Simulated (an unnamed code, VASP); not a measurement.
**Cross-check of AlRu between VASP and the unnamed code**

Wanted: the spread between two codes on one cell, functional and k mesh. The cell is taken from a series of runs on this material, whose earlier steps may have relaxed, scaled, displaced or heated it; both programs get it as it stands.

Main program and level: unnamed code; plane waves, with VASP 6.6.1 beside it; PBEsol.

### 1. Set-up

It takes space group R-3m (No. 166, trigonal). Conventional cell: a = 4.251 Å, b = 4.251 Å, c = 5.123 Å, α = 90.00°, β = 90.00°, γ = 120.00°. Nearest to Al lie 8 Ru at 2.56 to 2.60 Å. Ru has 8 Al at 2.56 to 2.60 Å nearest. Farther neighbours are not listed.

As a file:

```cif
data_structure
_symmetry_space_group_name_H-M 'P 1'
_symmetry_Int_Tables_number 1
_cell_length_a 2.9899
_cell_length_b 2.9899
_cell_length_c 2.9899
_cell_angle_alpha 90.611
_cell_angle_beta 90.611
_cell_angle_gamma 90.611
_cell_volume 26.72
loop_
_atom_site_label
_atom_site_type_symbol
_atom_site_fract_x
_atom_site_fract_y
_atom_site_fract_z
_atom_site_occupancy
Al1 Al 0.00000 0.00000 0.00000 1
Ru2 Ru 0.50000 0.50000 0.50000 1
```

### 2. The unnamed code: zone-centre phonons, PBEsol

The unnamed code runs on its PAW soft_1 files.

Second derivatives magnify differences that forces hide, and they need a tight electronic threshold.

File input.yaml:

```yaml
crystal:
  lattice:
    - [2.9897858773, -0.0159806349, -0.0159806349]
    - [-0.0159806349, 2.9897858773, -0.0159806349]
    - [-0.0159806349, -0.0159806349, 2.9897858773]
  atoms:
    - { symbol: Al, position: [0.0, 0.0, 0.0] }
    - { symbol: Ru, position: [0.5, 0.5, 0.5] }
kpoints:
  mp_grid: { grid: [16, 16, 16] }
hamiltonian:
  xc: pbesol
  pseudopotentials: { kind: paw, paw: { folder: soft_1 }, xc_functional: pbe }
scf:
  occupations: { method: methfessel_paxton, width: 0.2 }
output:
  eigenvalues: true
phonons:
  method: dfpt
```

Run with:

```
$ dft run input.yaml --threads 4 --pin off --max-ram 10240MiB --backend cpu --events-out ev --progress --plain --runs-dir out
```

Numbers of over 12 decimals in the logs are rounded to 6 here.

The program printed:

```text
Engine: dft, aarch64-unknown-linux-gnu
Pseudopotentials: kind: paw
Pseudopotential: Al, paw, valence charge 3, recommended cutoff 420 eV (normal), soft_1/Al.paw
Pseudopotential: Ru, paw, valence charge 16, recommended cutoff 420 eV (normal), soft_1/Ru.paw
Functional definition: PBEsol
  exchange = pbesol_x
  correlation = pbesol_c
Crystal: 2 atoms, lattice volume = 26.723 Å³
Basis set: ecut = 420 eV, 497 PW (Γ), exchange–correlation on 40×40×40 points (8 copies of the dense FFT grid, shifted against one another)
Bands: 14, of which v1, the nominal top of the filled ones, is band 10 counted from 1 (9 counted from 0)
Symmetry: 12 space group operations
k-points: 1098 of 4096 (irreducible under 2 space group operations, time reversal used)
Non-local potential: Al, projectors of the file, l = 0: 2, l = 1: 2, l = 2: 1
Non-local potential: Ru, projectors of the file, l = 0: 3, l = 1: 2, l = 2: 2, l = 3: 1
PAW form: soft (Blöchl's): semilocal exchange-correlation on the pseudo side does not see the compensation charge
PAW frozen core: Al, regenerated for the run's functional, and the local potential with it (the file was generated under x = pbe(κ = 0.804, μ = 0.219515), c = pbe(β = 0.066725))
PAW frozen core: Ru, regenerated for the run's functional, and the local potential with it (the file was generated under x = pbe(κ = 0.804, μ = 0.219515), c = pbe(β = 0.066725))
PAW one-centre angular grid: Al, 110 points (default); XC on 64 Gauss nodes
PAW one-centre angular grid: Ru, 590 points (default); XC on 64 Gauss nodes
Initial density: superposition of atomic densities (chi_scale 0.1, normalization cell, long waves kept (reshape's long-wave potential 0.00 eV rms))
Initial wavefunctions: pseudopotential atomic-orbital guess
Functional: x = pbesol(κ = 0.804, μ = 0.123457), c = pbesol(β = 0.046)
SCF iter   1: F=—  HF=-6343.372628 eV  |F-HF|=—  |Δ(HF+E_count)|=         —  Δρ=1.16e-1  dr2=4.29e0  ethr=3.10e-3  ⟨swp⟩=4.8  Hψ=72664  notcnv=0
preconditioner: auto → none  [metal: Δε(μ)=0.006 eV  Ē_g=8.783 eV  σ=0.200 eV  W_gap=0.03  n_scr=6 (ndim 8)  ℏωp=23.8 eV  f_vac=0.000  D(μ)=1.44/eV (n_scr^D=18)  sad-step TF]
SCF iter   2: F=—  HF=-6342.711076 eV  |F-HF|=—  |Δ(HF+E_count)|=   6.62e-1  S|Δr|=    0.00e0  Δρ=6.90e-2  dr2=1.59e0  ethr=3.10e-3  ⟨swp⟩=3.0  Hψ=35986  notcnv=0  defer=69
SCF iter   3: F=—  HF=-6342.342886 eV  |F-HF|=—  |Δ(HF+E_count)|=   3.68e-1  S|Δr|=    0.00e0  Δρ=3.81e-3  dr2=3.69e-3  ethr=3.10e-3  ⟨swp⟩=2.2  Hψ=26050  notcnv=0  defer=69
SCF iter   4: F=—  HF=-6342.342336 eV  |F-HF|=—  |Δ(HF+E_count)|=   5.49e-4  S|Δr|=    0.00e0  Δρ=4.84e-4  dr2=1.29e-5  ethr=1.94e-5  ⟨swp⟩=1.7  Hψ=25807  notcnv=0  defer=69
SCF iter   5: F=—  HF=-6342.342348 eV  |F-HF|=—  |Δ(HF+E_count)|=   1.20e-5  S|Δr|=    0.00e0  Δρ=1.34e-4  dr2=3.50e-6  ethr=6.77e-8  ⟨swp⟩=2.0  Hψ=25812  notcnv=0  defer=69
SCF iter   6: F=—  HF=-6342.342347 eV  |F-HF|=—  |Δ(HF+E_count)|=   1.18e-6  S|Δr|=    0.00e0  Δρ=1.63e-5  dr2=3.43e-8  ethr=1.84e-8  ⟨swp⟩=2.7  Hψ=24831  notcnv=0  defer=69
SCF iter   7: F=—  HF=-6342.342346 eV  |F-HF|=—  |Δ(HF+E_count)|=   1.20e-6  S|Δr|=    0.00e0  Δρ=3.73e-6  dr2=3.04e-9  ethr=1.81e-10  ⟨swp⟩=2.5  Hψ=26024  notcnv=0  defer=69
SCF iter   8: F=—  HF=-6342.342346 eV  |F-HF|=—  |Δ(HF+E_count)|=  8.86e-10  S|Δr|=    0.00e0  Δρ=2.27e-7  dr2=1.34e-11  ethr=1.60e-11  ⟨swp⟩=2.7  Hψ=23935  notcnv=0  defer=69
SCF iter   9: F=-6342.342346 eV  HF=-6342.342346 eV  |F-HF|=2.73e-12  |Δ(HF+E_count)|=  9.09e-13  S|Δr|=    0.00e0  Δρ=3.52e-8  dr2=3.89e-13  ethr=1.00e-12  ⟨swp⟩=5.3  Hψ=57239  notcnv=0
the search or the solves at the SCF's close seem to have found levels that the self-consistency loop had missed (the run counts 2). By its estimate they hold under 1e-12 electrons; where the run keeps them, the occupations were computed again with them
SCF 1 converged in 9 iterations: F = -6342.342346 eV  dr2 = 3.89e-13
  greatest PAW one-centre occupation: 1.000 electrons in one spin orbital (limit 2), on the Ru atom at site 1 (counted from 0), in its partial waves of l = 0
DFPT response loops at Γ: preconditioner auto → Kerker (q_TF=auto, 2.578 Å⁻¹) (partly filled bands, converged f_vac=0.000); β = 1.00, the filter's whole step (`scf.mixing.beta` (0.50) is not read by the response loops under this deck's `scf.mixing.preconditioner`; to damp them name `kerker` or `kerker_dos`, under which they read `scf.mixing.beta`, and type it under 1.00, their step now; both keys bind the ground state too); Broyden in place of MSR1
SCF converged after 9 iterations
Stability not checked: this state was not tested for a lower state beside it, because cold or Methfessel-Paxton smearing, or corrected tetrahedra, fill the levels in a way that the test cannot read (fill_not_monotonic; see scf.lower_state_search)
Free energy (F): -6342.342346 eV
Harris-Foulkes:  -6342.342346 eV  (|F-HF|=2.73e-12)
Internal energy: -6342.341035 eV  (E = F + TS)
E sigma→0 (E₀):  -6342.342018 eV
Entropy (-TS):   -0.001311 eV (-0.655 meV/atom)
Fermi energy:    15.931018 eV
--- Per-component energies (eV) ---
  E_band       = -123.229202
  E_kinetic    = 487.972681
  E_local      = -1810.683402  (includes V_loc(G=0)·N_el)
  E_nonlocal   = 427.414499
  E_hartree    = 655.516056
  E_xc         = -208.189883
  E_vxc        = -246.054808  (∫ρ·V_xc dr)
  E_paw        = -3898.559675  (= ΣΔE_a)
  E_vpaw       = -292.910957  (= ΣTr[D̂ρ^β])
  E_aug_tail   = 0.000641  (compensation charges beyond the density's cutoff)
  E_ewald      = -1996.084388
  E_core_change = 0.272436  (= ΣΔE_core)
  E_smearing   = -0.001311  (= −TS)
  E_closure    = 0.000000  (closes the sum)
  Σ components = -6342.342346   (vs F -6342.342346, Δ=0.00e0)
--- Band table (eV; the first three rows and the last of 1098) ---
  k-point 0: bands = [... 6 lower, 12.3155, 16.0559, 16.1320, 16.1320, 21.9771, 22.0018, 22.0018, 26.8866]
  k-point 1: bands = [... 6 lower, 12.3427, 15.9753, 16.0369, 16.1250, 21.6148, 22.1407, 22.1522, 26.7134]
  k-point 2: bands = [... 6 lower, 12.4189, 15.7258, 15.7857, 16.1458, 20.7616, 22.5694, 22.5695, 26.2486]
  k-point 1097: bands = [... 6 lower, 11.3131, 17.5421, 17.5421, 18.5179, 19.9293, 19.9293, 20.2085, 24.4390]
--- Phonons (Γ-DFPT): 2 representative perturbations + reference, on 1098 of 4096 k-points (Σ response iterations 6) ---
  k mesh reduced under 2 symmetry operations, with k and −k counted as one. Each operation leaves every solved perturbation unchanged. A smaller set is not used because it would not reduce the number of displacements times k-points to solve
  ASR residual: 5.493e-5 → 0.000e0 eV/Å²; symmetrization residual: 1.024e-6 eV/Å²
  ASR residual per site (eV/Å²): 1.14e-5 5.49e-5
  Γ frequencies (cm⁻¹): 0.00 0.00 0.00 305.29 305.29 327.91
  non-analytic LO–TO correction: not included (Born effective charges unavailable; polar crystals: no LO–TO splitting at Γ)
```

It took 24 s on 4 threads of Arm Neoverse V1, shared host; peak memory 1.3 GiB.

Reading the cycles: dr2 is the Hartree energy of the density residual (eV), the measure of convergence; HF is the Harris–Foulkes estimate of the energy, which meets the free energy F at convergence.

### 3. VASP: zone-centre phonons, PBEsol

The same cell, functional, mesh and smearing now go to VASP, with its own data sets.

Lines of VASP's logs that name or quote its potential files are left out.

File INCAR:

```
SYSTEM = AlRu
PREC = Accurate
ENCUT = 500
EDIFF = 1E-08
NELM = 120
ISMEAR = 1
SIGMA = 0.2
LREAL = .FALSE.
ALGO = Normal
GGA = PS
NBANDS = 14
LASPH = .TRUE.
LORBIT = 11
LWAVE = .FALSE.
LCHARG = .FALSE.
ISIF = 2
IBRION = 8
GGA_COMPAT = .FALSE.
KPAR = 2
```

File POSCAR:

```
AlRu
1.0
    2.9897858773     -0.0159806349     -0.0159806349
   -0.0159806349      2.9897858773     -0.0159806349
   -0.0159806349     -0.0159806349      2.9897858773
Al Ru
1 1
Direct
    0.0000000000      0.0000000000      0.0000000000
    0.5000000000      0.5000000000      0.5000000000
```

File KPOINTS:

```
Automatic mesh
0
Gamma
16 16 16
0 0 0
```

The projector-augmented-wave data sets are Al and Ru_pv (PBE family, release 64).

Run with:

```
$ mpirun -np 2 vasp_std
```

The program printed:

```text
[banner, memory and clock lines left out]
running    2 mpi-ranks, on    1 nodes
 distrk:  each k-point on    1 cores,    2 groups
 distr:  one band on    1 cores,    1 groups

 POSCAR found type information on POSCAR AlRu
 POSCAR found :  2 types and       2 ions
|                                                                             |
|               ----> ADVICE to this user running VASP <----                  |
|                                                                             |
|     You enforced a specific xc type in the INCAR file but a different       |
|     [... a line on the potential file left out ...]
|     I HOPE YOU KNOW WHAT YOU ARE DOING!                                     |
|                                                                             |

 LDA part: xc-table for (Slater+PW92), standard interpolation
 POSCAR, INCAR and KPOINTS ok, starting setup
 FFT: planning ... GRIDC
 FFT: planning ... GRID_SOFT
 FFT: planning ... GRID
 WAVECAR not read
 entering main loop
       N       E                     dE             d eps       ncg     rms          rms(c)
DAV:   1     0.108811548434E+03    0.10881E+03   -0.92368E+03 12164   0.109E+03
DAV:   2    -0.144918207370E+02   -0.12330E+03   -0.11777E+03 13050   0.311E+02
DAV:   3    -0.162898617953E+02   -0.17980E+01   -0.17859E+01 14322   0.398E+01
DAV:   4    -0.163052201124E+02   -0.15358E-01   -0.15354E-01 14764   0.367E+00
DAV:   5    -0.163055010999E+02   -0.28099E-03   -0.28097E-03 15136   0.430E-01    0.132E+01
DAV:   6    -0.156145067815E+02    0.69099E+00   -0.30900E+00 12012   0.201E+01    0.242E+00
DAV:   7    -0.155302967258E+02    0.84210E-01   -0.25112E-01 12486   0.593E+00    0.209E+00
DAV:   8    -0.155111531152E+02    0.19144E-01   -0.22671E-02 14874   0.123E+00    0.212E-01
DAV:   9    -0.155109045344E+02    0.24858E-03   -0.73336E-04 14544   0.185E-01    0.140E-01
DAV:  10    -0.155108929360E+02    0.11598E-04   -0.39821E-05 15008   0.734E-02    0.151E-02
DAV:  11    -0.155108910292E+02    0.19069E-05   -0.49285E-06 14934   0.266E-02    0.685E-03
DAV:  12    -0.155108906596E+02    0.36951E-06   -0.11969E-07 14688   0.362E-03    0.816E-04
DAV:  13    -0.155108906086E+02    0.50992E-07   -0.45451E-09 11052   0.766E-04    0.288E-04
DAV:  14    -0.155108905937E+02    0.14969E-07   -0.60978E-10 10326   0.222E-04    0.367E-05
DAV:  15    -0.155108905963E+02   -0.26230E-08   -0.16676E-10  9924   0.124E-04
   1 F= -.15510891E+02 E0= -.15510451E+02  d E =-.131826E-02
 Linear response reoptimize wavefunctions to high precision
DAV:   1    -0.155108905953E+02    0.10143E-08   -0.52706E-11 10920   0.725E-05
DAV:   2    -0.155108905953E+02   -0.68212E-11   -0.13572E-11  8892   0.269E-05
 Linear response DOF=           2
 Linear response progress:
  Degree of freedom:   1/  2
       N       E                     dE             d eps       ncg     rms          rms(c)
RMM:   1    -0.657771238043E-02   -0.65777E-02    0.38717E-03 58084   0.109E+00
RMM:   2    -0.608904724310E-02    0.48867E-03   -0.42578E-04 46500   0.148E-01    0.603E-02
RMM:   3    -0.604162865921E-02    0.47419E-04   -0.16107E-04 45221   0.780E-02    0.289E-02
RMM:   4    -0.611053466123E-02   -0.68906E-04   -0.81119E-05 48473   0.524E-02    0.720E-03
RMM:   5    -0.611516453144E-02   -0.46299E-05   -0.25581E-06 46938   0.149E-02    0.183E-03
RMM:   6    -0.611795591590E-02   -0.27914E-05   -0.20272E-07 53268   0.392E-03    0.870E-04
RMM:   7    -0.611679224433E-02    0.11637E-05   -0.19845E-08 50232   0.113E-03    0.125E-04
RMM:   8    -0.611706464245E-02   -0.27240E-06   -0.30298E-09 53344   0.316E-04    0.790E-05
RMM:   9    -0.611717758330E-02   -0.11294E-06   -0.27507E-10 56064   0.100E-04    0.370E-05
RMM:  10    -0.611718844757E-02   -0.10864E-07    0.29503E-10 56671   0.324E-05    0.281E-06
RMM:  11    -0.611718961883E-02   -0.11713E-08   -0.77199E-10 55622   0.185E-05    0.222E-06
 first order change of Fermi-energy  -0.19905E-03
 force on displaced ion       1 direction 1 :  -7.751  -0.379  -0.379
 Linear response progress:
  Degree of freedom:   2/  2
       N       E                     dE             d eps       ncg     rms          rms(c)
RMM:   1    -0.542884832084E+00   -0.54288E+00    0.37359E+00 31749   0.644E+01
RMM:   2    -0.651555296743E+00   -0.10867E+00   -0.12013E-01 45592   0.309E+00    0.161E-01
RMM:   3    -0.651637609698E+00   -0.82313E-04   -0.20702E-03 54314   0.358E-01    0.910E-02
RMM:   4    -0.650985890767E+00    0.65172E-03   -0.24267E-04 55014   0.148E-01    0.220E-02
RMM:   5    -0.650905638086E+00    0.80253E-04   -0.21082E-05 58683   0.382E-02    0.100E-02
RMM:   6    -0.650842716054E+00    0.62922E-04   -0.22441E-06 60364   0.120E-02    0.117E-03
RMM:   7    -0.650841391294E+00    0.13248E-05   -0.39932E-07 60368   0.284E-03    0.370E-04
RMM:   8    -0.650841872992E+00   -0.48170E-06   -0.35995E-07 60991   0.122E-03    0.122E-04
RMM:   9    -0.650842693448E+00   -0.82046E-06   -0.30452E-07 65903   0.531E-04    0.772E-05
RMM:  10    -0.650843950537E+00   -0.12571E-05   -0.16323E-07 64104   0.323E-04    0.131E-05
RMM:  11    -0.650843825079E+00    0.12546E-06   -0.11287E-07 64941   0.212E-04    0.596E-06
RMM:  12    -0.650843778661E+00    0.46418E-07   -0.57483E-08 63538   0.160E-04    0.103E-06
RMM:  13    -0.650843772665E+00    0.59967E-08   -0.48686E-08 65769   0.127E-04    0.131E-06
 first order change of Fermi-energy  -0.46015E-03
 force on displaced ion       2 direction 1 :  -7.745  -0.380  -0.380
 Linear response finished
```

(Part 1 of 2 ends here.)

[Lines on the potential files, build, host, timing and source positions are cut from VASP's logs without a mark.]

[Logs are printed without paths, hosts, clocks, repeated set-up lines and the standing remarks that a program may print on its own settings, such as how far it seeks lower states.]

[Hosts, paths, dates, database ids (printed as entryN), source tags and the programs' standing remarks are cut or masked in the printed files.]

[VASP runs that did not converge can be left out without a line of their own.]
